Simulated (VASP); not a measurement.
# NbB2 (P6/mmm) in VASP: further runs

The runs below take NbB2 through relaxation of cell and atoms, single point, with r2SCAN.

Program: VASP 6.6.1. These are calculated values, not measurements. Logs are shortened: lines on timing, memory, paths and dates and some standing lists are left out, and cuts for length are marked.

## 1. The cell of the first run

Symmetry: P6/mmm, No. 191, hexagonal system. Conventional cell: a = 3.086 Å, b = 3.086 Å, c = 3.306 Å, α = 90.00°, β = 90.00°, γ = 120.00°. Within 3.4 Å of Nb (site symmetry 6/mmm) lie 12 B at 2.43 Å and 8 Nb at 3.09 to 3.31 Å. Within 2.5 Å of B (site symmetry -6m2) lie 3 B at 1.78 Å and 6 Nb at 2.43 Å.

## 2. Relaxation of cell and atoms, r2SCAN

Contents of POSCAR:

```
NbB2
1.0
    3.0860000000      0.0000000000      0.0000000000
   -1.5430000000      2.6725543961      0.0000000000
    0.0000000000      0.0000000000      3.3060000000
Nb B
1 2
Direct
    0.0000000000      0.0000000000      0.0000000000
    0.3333333333      0.6666666667      0.5000000000
    0.6666666667      0.3333333333      0.5000000000
```

Contents of INCAR.step1:

```
SYSTEM = NbB2
PREC = Accurate
ENCUT = 600
ISMEAR = 0
SIGMA = 0.1
LREAL = .False.
LASPH = .True.
NELM = 80
GGA = PE
ALGO = Normal
EDIFF = 1E-4
LWAVE = .True.
LCHARG = .False.
```

Contents of INCAR.step2:

```
SYSTEM = NbB2
PREC = Accurate
ENCUT = 600
EDIFF = 1E-6
ISMEAR = 0
SIGMA = 0.1
LREAL = .False.
LASPH = .True.
NELM = 80
ALGO = Normal
ISIF = 3
LWAVE = .False.
LCHARG = .False.
METAGGA = R2SCAN
LMIXTAU = .True.
IBRION = 2
NSW = 100
EDIFFG = -0.005
ISTART = 1
```

Contents of KPOINTS:

```
regular mesh
0
Gamma
  18 18 12
  0 0 0
```

Potentials or basis: VASP PAW PBE potentials, release 64 (Nb_sv, B).

Run with:

```bash
cat potpaw_PBE.64/Nb_sv/POTCAR potpaw_PBE.64/B/POTCAR > POTCAR
cp INCAR.step1 INCAR
mpirun -np 1 vasp_std > vasp.out
cp INCAR.step2 INCAR
mpirun -np 1 vasp_std > vasp.out
```

OUTCAR:

```text
SYSTEM = NbB2
   PREC = Accurate
   ENCUT = 600
   EDIFF = 1E-6
   ISMEAR = 0
   LREAL = .False.
   LASPH = .True.
   NELM = 80
   ISIF = 3
   METAGGA = R2SCAN
   IBRION = 2
   NSW = 100
   EDIFFG = -0.005
   ISTART = 1

 ion  position               nearest neighbor table
   1  0.000  0.000  0.000-   2 2.43   3 2.43   2 2.43   3 2.43   3 2.43   3 2.43   2 2.43   2 2.43
                             3 2.43   3 2.43   2 2.43   2 2.43
   2  0.333  0.667  0.500-   3 1.78   3 1.78   3 1.78   1 2.43   1 2.43   1 2.43   1 2.43   1 2.43
                             1 2.43
   3  0.667  0.333  0.500-   2 1.78   2 1.78   2 1.78   1 2.43   1 2.43   1 2.43   1 2.43   1 2.43
                             1 2.43

  LATTYP: Found a hexagonal cell.
 ALAT       =     3.0860000000
 C/A-ratio  =     1.0712896954

  Lattice vectors:

 A1 = (   3.0860000000,   0.0000000000,   0.0000000000)
 A2 = (  -1.5430000000,   2.6725543961,   0.0000000000)
 A3 = (   0.0000000000,   0.0000000000,   3.3060000000)

Analysis of symmetry for initial positions (statically):
=====================================================================
 Subroutine PRICEL returns:
 Original cell was already a primitive cell.

 Routine SETGRP: Setting up the symmetry group for a
 hexagonal supercell.

 Subroutine GETGRP returns: Found 24 space group operations
 (whereof 24 operations were pure point group operations)
 out of a pool of 24 trial point group operations.

The static configuration has the point symmetry D_6h.

Analysis of symmetry for dynamics (positions and initial velocities):
=====================================================================
 Subroutine PRICEL returns:
 Original cell was already a primitive cell.

 Routine SETGRP: Setting up the symmetry group for a
 hexagonal supercell.

 Subroutine GETGRP returns: Found 24 space group operations
 (whereof 24 operations were pure point group operations)
 out of a pool of 24 trial point group operations.

The dynamic configuration has the point symmetry D_6h.

 Subroutine INISYM returns: Found 24 space group operations
 (whereof 24 operations are pure point group operations),
 and found     1 'primitive' translations

----------------------------------------------------------------------------------------

                                     Primitive cell

  volume of cell :      27.2662

  direct lattice vectors                    reciprocal lattice vectors
     3.086000000  0.000000000  0.000000000     0.324044070  0.187086931  0.000000000
    -1.543000000  2.672554396  0.000000000     0.000000000  0.374173862  0.000000000
     0.000000000  0.000000000  3.306000000     0.000000000  0.000000000  0.302480339

  length of vectors
     3.086000000  3.086000000  3.306000000     0.374173862  0.374173862  0.302480339

  position of ions in fractional coordinates (direct lattice)
     0.000000000  0.000000000  0.000000000
     0.333333333  0.666666667  0.500000000
     0.666666667  0.333333333  0.500000000

  ion indices of the primitive-cell ions
   primitive index   ion index
                 1           1
                 2           2
                 3           3

----------------------------------------------------------------------------------------

 KPOINTS: regular mesh

Automatic generation of k-mesh.
 Grid dimensions read from file:
 generate k-points for:   18   18   12

 Generating k-lattice:

  Cartesian coordinates                     Fractional coordinates (reciprocal lattice)
     0.018002448  0.010393718  0.000000000     0.055555556  0.000000000  0.000000000
     0.000000000  0.020787437  0.000000000     0.000000000  0.055555556  0.000000000
     0.000000000  0.000000000  0.025206695     0.000000000  0.000000000  0.083333333

  Length of vectors
     0.020787437  0.020787437  0.025206695

  Shift w.r.t. Gamma in fractional coordinates (k-lattice)
     0.000000000  0.000000000  0.000000000

 Subroutine IBZKPT returns following result:
 ===========================================

 Found    259 irreducible k-points:

 Following reciprocal coordinates:
            Coordinates               Weight
  0.000000  0.000000  0.000000      1.000000
  0.055556 -0.000000  0.000000      6.000000
  0.111111 -0.000000  0.000000      6.000000
  0.166667 -0.000000  0.000000      6.000000
  0.222222 -0.000000  0.000000      6.000000
  0.277778  0.000000  0.000000      6.000000
[... 16 lines left out ...]
  0.333333  0.111111  0.000000     12.000000
  0.388889  0.111111  0.000000     12.000000
 [... further k-points ...]
   k-points           NKPTS =    259   k-points in BZ     NKDIM =    259   number of bands    NBANDS=     13
   number of dos      NEDOS =    301   number of ions     NIONS =      3
   total plane-waves  NPLWV =  21952
   dimension x,y,z NGX =    28 NGY =   28 NGZ =   28
   dimension x,y,z NGXF=    56 NGYF=   56 NGZF=   56
   ions per type =               1   2
   NGX,Y,Z   is equivalent  to a cutoff of  15.08, 15.08, 14.08 a.u.
   NGXF,Y,Z  is equivalent  to a cutoff of  30.17, 30.17, 28.16 a.u.
 SYSTEM =  NbB2
   PREC   = accura    normal or accurate (medium, high low for compatibility)
   ISTART =      1    job   : 0-new  1-cont  2-samecut
   ICHARG =      0    charge: 1-file 2-atom 10-const
   ISPIN  =      1    spin polarized calculation?
   LNONCOLLINEAR =      F non collinear calculations
   LSORBIT =      F    spin-orbit coupling
   LASPH  =      T    aspherical Exc in radial PAW
   ENCUT  =  600.0 eV  44.10 Ry    6.64 a.u.   6.16  6.16  6.60*2*pi/ulx,y,z
   NELM   =     80;   NELMIN=  2; NELMDL=  0     # of ELM steps
   EDIFF  = 0.1E-05   stopping-criterion for ELM
   LREAL  =      F    real-space projection
   EDIFFG = -.5E-02   stopping-criterion for IOM
   NSW    =    100    number of steps for IOM
   IBRION =      2    ionic relax: 0-MD 1-quasi-New 2-CG
   NFREE  =      1    steps in history (QN), initial steepest desc. (CG)
   ISIF   =      3    stress and relaxation
   ISYM   =      2    0-nonsym 1-usesym 2-fastsym
   POTIM  = 0.5000    time-step for ionic-motion
   TEBEG  =    0.0;   TEEND  =   0.0 temperature during run
   PSTRESS=    0.0 pullay stress
   NELECT =      19.0000    total number of electrons
   NUPDOWN=      -1.0000    fix difference up-down
   EMIN   =  10.00;   EMAX   =-10.00  energy-range for DOS
   EFERMI =   0.00;   METHOD = LEGACY
   ISMEAR =     0;   SIGMA  =   0.10  broadening in eV -4-tet -1-fermi 0-gaus
   EFERMI_NEDOS =   21; number of points for ismear=-14 and -15
   IALGO  =     38    algorithm
   IMIX   =      4    mixing-type and parameters
     AMIX     =   0.40;   BMIX     =  1.00
     AMIX_MAG =   1.60;   BMIX_MAG =  1.00
  volume/ion in A,a.u.               =       9.09        61.33
  Fermi-wavevector in a.u.,A,eV,Ry     =   1.451390  2.742730 28.661138  2.106534
  Thomas-Fermi vector in A             =   2.568893
   LORBIT       =      0    0 simple, 1 ext, 2 COOP (PROOUT), +10 PAW based schemes
   METAGGA = R2SCAN    functional components
   LHFCALC =     F    Hartree Fock is set to
   AEXX    =    0.0000 exact exchange contribution
   IVDW    =     0    specifies the selected vdW correction
   LEPSILON=     F    determine dielectric tensor
   LRPA    =     F    only Hartree local field effects (RPA)
 conjugate gradient relaxation of ions
 non-spin polarized calculation
 Gauss-broadening in eV      SIGMA  =   0.10
  energy-cutoff  :      600.00
  volume of cell :       27.27
 maximum number of plane-waves:       926
 NGX is ok and might be reduce to    28
   NGX = 13   NGY = 13   NGZ = 13

--------------------------------------- Ionic step        1  -------------------------------------------

 number of electron      19.0000000 magnetization

 Free energy of the ion-electron system (eV)
  ---------------------------------------------------
  ext. energy  EPLUGINS =         0.00000000
  ---------------------------------------------------
  free energy    TOTEN  =       -41.79143785 eV

  energy without entropy =      -41.78629707  energy(sigma->0) =      -41.78886746

------------------------ aborting loop because EDIFF is reached ----------------------------------------

  FORCE on cell =-STRESS in cart. coord.  units (eV):
  Direction    XX          YY          ZZ          XY          YZ          ZX
  --------------------------------------------------------------------------------------
  -------------------------------------------------------------------------------------
  Total        0.8477736      0.8477736      0.6571882      0.0000000      0.0000000     -0.0000000
  in kB       49.8155740     49.8155740     38.6166860      0.0000000      0.0000000     -0.0000000
  external PRESSURE =      46.0826113 kB  Pullay stress =       0.0000000 kB
[... 170 lines left out ...]
  energy  without entropy=      -41.7922110245  energy(sigma->0) =      -41.79479956

--------------------------------------- Ionic step        6  -------------------------------------------

 number of electron      19.0000001 magnetization

 Free energy of the ion-electron system (eV)
  ---------------------------------------------------
  ext. energy  EPLUGINS =         0.00000000
  ---------------------------------------------------
  free energy    TOTEN  =       -41.79738872 eV

  energy without entropy =      -41.79221738  energy(sigma->0) =      -41.79480305

 E-fermi :  12.6822     XC(G=0): -14.1702

 val. band max:       12.6806763480   @ k =   0.1667   0.0556   0.0833
 cond. band min:      12.6832458772   @ k =   0.3333   0.3333   0.0000
 fundamental gap:      0.0025695293
 Fermi energy:        12.6822434478

 k-point     1 :       0.0000    0.0000    0.0000
  band No.  band energies     occupation
      1     -45.0301      2.00000
      2     -20.5027      2.00000
      3     -20.0323      2.00000
      4     -20.0323      2.00000
      5      -2.6116      2.00000
      6       8.1092      2.00000
      7       8.1092      2.00000
      8       8.2174      2.00000
      9       9.2312      2.00000
     10      13.9682      0.00000
     11      13.9682      0.00000
     12      15.9844      0.00000
     13      15.9844      0.00000
[... 353 lines left out ...]
 k-point    24 :       0.3889    0.1111    0.0000
  band No.  band energies     occupation
      1     -44.9338      2.00000
      2     -20.7717      2.00000
      3     -20.3635      2.00000
      4     -20.2675      2.00000
      5       1.1117      2.00000
      6       2.7496      2.00000
      7       6.5798      2.00000
      8       7.3452      2.00000
      9       9.5793      2.00000
     10      11.5843      2.00000
     11      14.2609      0.00000
     12      15.7871      0.00000
     13      16.2542      0.00000

 [... further k-points ...]

------------------------ aborting loop because EDIFF is reached ----------------------------------------

  FORCE on cell =-STRESS in cart. coord.  units (eV):
  Direction    XX          YY          ZZ          XY          YZ          ZX
  --------------------------------------------------------------------------------------
  -------------------------------------------------------------------------------------
  Total        0.0140792      0.0140792      0.0117182     -0.0000000      0.0000000     -0.0000000
  in kB        0.8152553      0.8152553      0.6785449     -0.0000000      0.0000000     -0.0000000
  external PRESSURE =       0.7696852 kB  Pullay stress =       0.0000000 kB
[... 18 lines left out ...]
  FREE ENERGIE OF THE ION-ELECTRON SYSTEM (eV)
  ---------------------------------------------------
  free  energy   TOTEN  =       -41.7973887204 eV

  energy  without entropy=      -41.7922173818  energy(sigma->0) =      -41.79480305

 reached required accuracy - stopping structural energy minimisation
```

It took 13 min on 1 thread of Intel Xeon 6975P-C (Granite Rapids), shared host; peak memory 0.27 GiB.

What came out:

```
Free energy                           : -41.7974 eV
Relaxed volume                        : 9.22 Å³/atom
Relaxed cell                          : a = 3.103 Å, b = 3.103 Å, c = 3.317 Å, α = 90.00°, β = 90.00°, γ = 120.00°
Space group after relaxing (to 0.1 Å) : P6/mmm (No. 191)
Energy gained by relaxing             : 2.0 meV/atom
Ionic steps                           : 6
Pressure after relaxing               : 0.1 GPa
Band gap on the k mesh                : zero (an odd number of electrons rules out a gap without spin polarisation)
```

Step by step:
| step | energy change (eV) | largest force (eV/Å) | pressure (GPa) | volume (Å³) |
| --- | --- | --- | --- | --- |
| 1 | 0.0000 | 0.0000 | 4.61 | 27.27 |
| 2 | 0.0072 | 0.0000 | -6.45 | 28.31 |
| 3 | -0.0059 | 0.0000 | -0.06 | 27.68 |
| 4 | -0.0059 | 0.0000 | 0.04 | 27.67 |
| 5 | -0.0060 | 0.0000 | 0.07 | 27.67 |
| 6 | -0.0060 | 0.0000 | 0.08 | 27.67 |

Final structure:
```
Nb B
1.0
     3.10334    0.00000    0.00000
    -1.55167    2.68757    0.00000
     0.00000    0.00000    3.31746
Nb B
1 2
Cartesian
  0.0000 0.0000 0.0000
  0.0000 1.7917 1.6587
  1.5517 0.8959 1.6587
```

Caveat: the PAW data sets were made with another functional, which shifts forces and pressure a little. Zero-point motion and thermal expansion aren't in these numbers.

## 3. Single point, r2SCAN (8.12 Å³/atom)

This run uses another cell than the first one, of 8.12 Å³/atom.

Contents of POSCAR:

```
NbB2
1.0
    2.9846068852      0.0000000000      0.0000000000
   -1.4923034426      2.5847453829      0.0000000000
    0.0000000000      0.0000000000      3.1593198072
Nb B
1 2
Direct
    0.0000000000      0.0000000000      0.0000000000
    0.3333333333      0.6666666667      0.5000000000
    0.6666666667      0.3333333333      0.5000000000
```

Contents of INCAR.step1:

```
PREC = Accurate
ENCUT = 520
ISMEAR = 0
SIGMA = 0.1
LREAL = False
LASPH = True
NELM = 80
NBANDS = 16
GGA = PE
ALGO = Normal
EDIFF = 1E-4
LWAVE = True
LCHARG = False
```

Contents of INCAR.step2:

```
PREC = Accurate
ENCUT = 520
EDIFF = 1E-7
ISMEAR = 0
SIGMA = 0.1
LREAL = False
LASPH = True
NELM = 80
ALGO = Normal
ISIF = 2
LWAVE = False
LCHARG = False
METAGGA = R2SCAN
LMIXTAU = True
NBANDS = 16
ISTART = 1
```

Contents of KPOINTS:

```
regular mesh
0
Gamma
  18 18 12
```

Potentials or basis: VASP PAW PBE potentials, release 64 (Nb_sv, B).

Run with:

```bash
cat potpaw_PBE.64/Nb_sv/POTCAR potpaw_PBE.64/B/POTCAR > POTCAR
cp INCAR.step1 INCAR
mpirun -np 1 vasp_std > vasp.out
cp INCAR.step2 INCAR
mpirun -np 1 vasp_std > vasp.out
```

Run time: 4.8 min. Hardware: 1 thread of Intel Xeon Platinum 8259CL at 2.50GHz (Skylake/Cascade Lake), shared host; peak memory 0.22 GiB.

It converged, with:

* Free energy: -41.3450 eV
* Pressure: 48.5 GPa
* Band gap on the k mesh: zero (an odd number of electrons rules out a gap without spin polarisation)

Stress tensor (GPa, compression positive):
```
48.68  0.00  0.00
 0.00 48.68  0.00
 0.00  0.00 48.20
```

Levels at points of the mesh, in eV from the Fermi level:
```tsv
k point	band 5	band 6	band 7	band 8	band 9	band 10	band 11	band 12	band 13	band 14
(0.00, 0.00, 0.00)	-16.13	-5.25	-5.25	-5.13	-3.49	1.59	1.59	3.93	3.93	4.66
(0.50, 0.00, 0.00)	-12.09	-10.85	-6.20	-5.41	-4.94	0.42	1.87	3.10	3.92	6.76
(0.00, 0.00, 0.50)	-13.11	-9.82	-2.45	-2.45	-2.30	-2.30	-1.46	-1.46	1.11	4.41
(0.50, 0.00, 0.50)	-13.12	-9.10	-7.48	-6.95	-3.70	2.89	3.61	4.07	6.24	6.52
```

Caveat: the cell stands under pressure; the PAW data sets were made with another functional, which shifts forces and pressure a little.
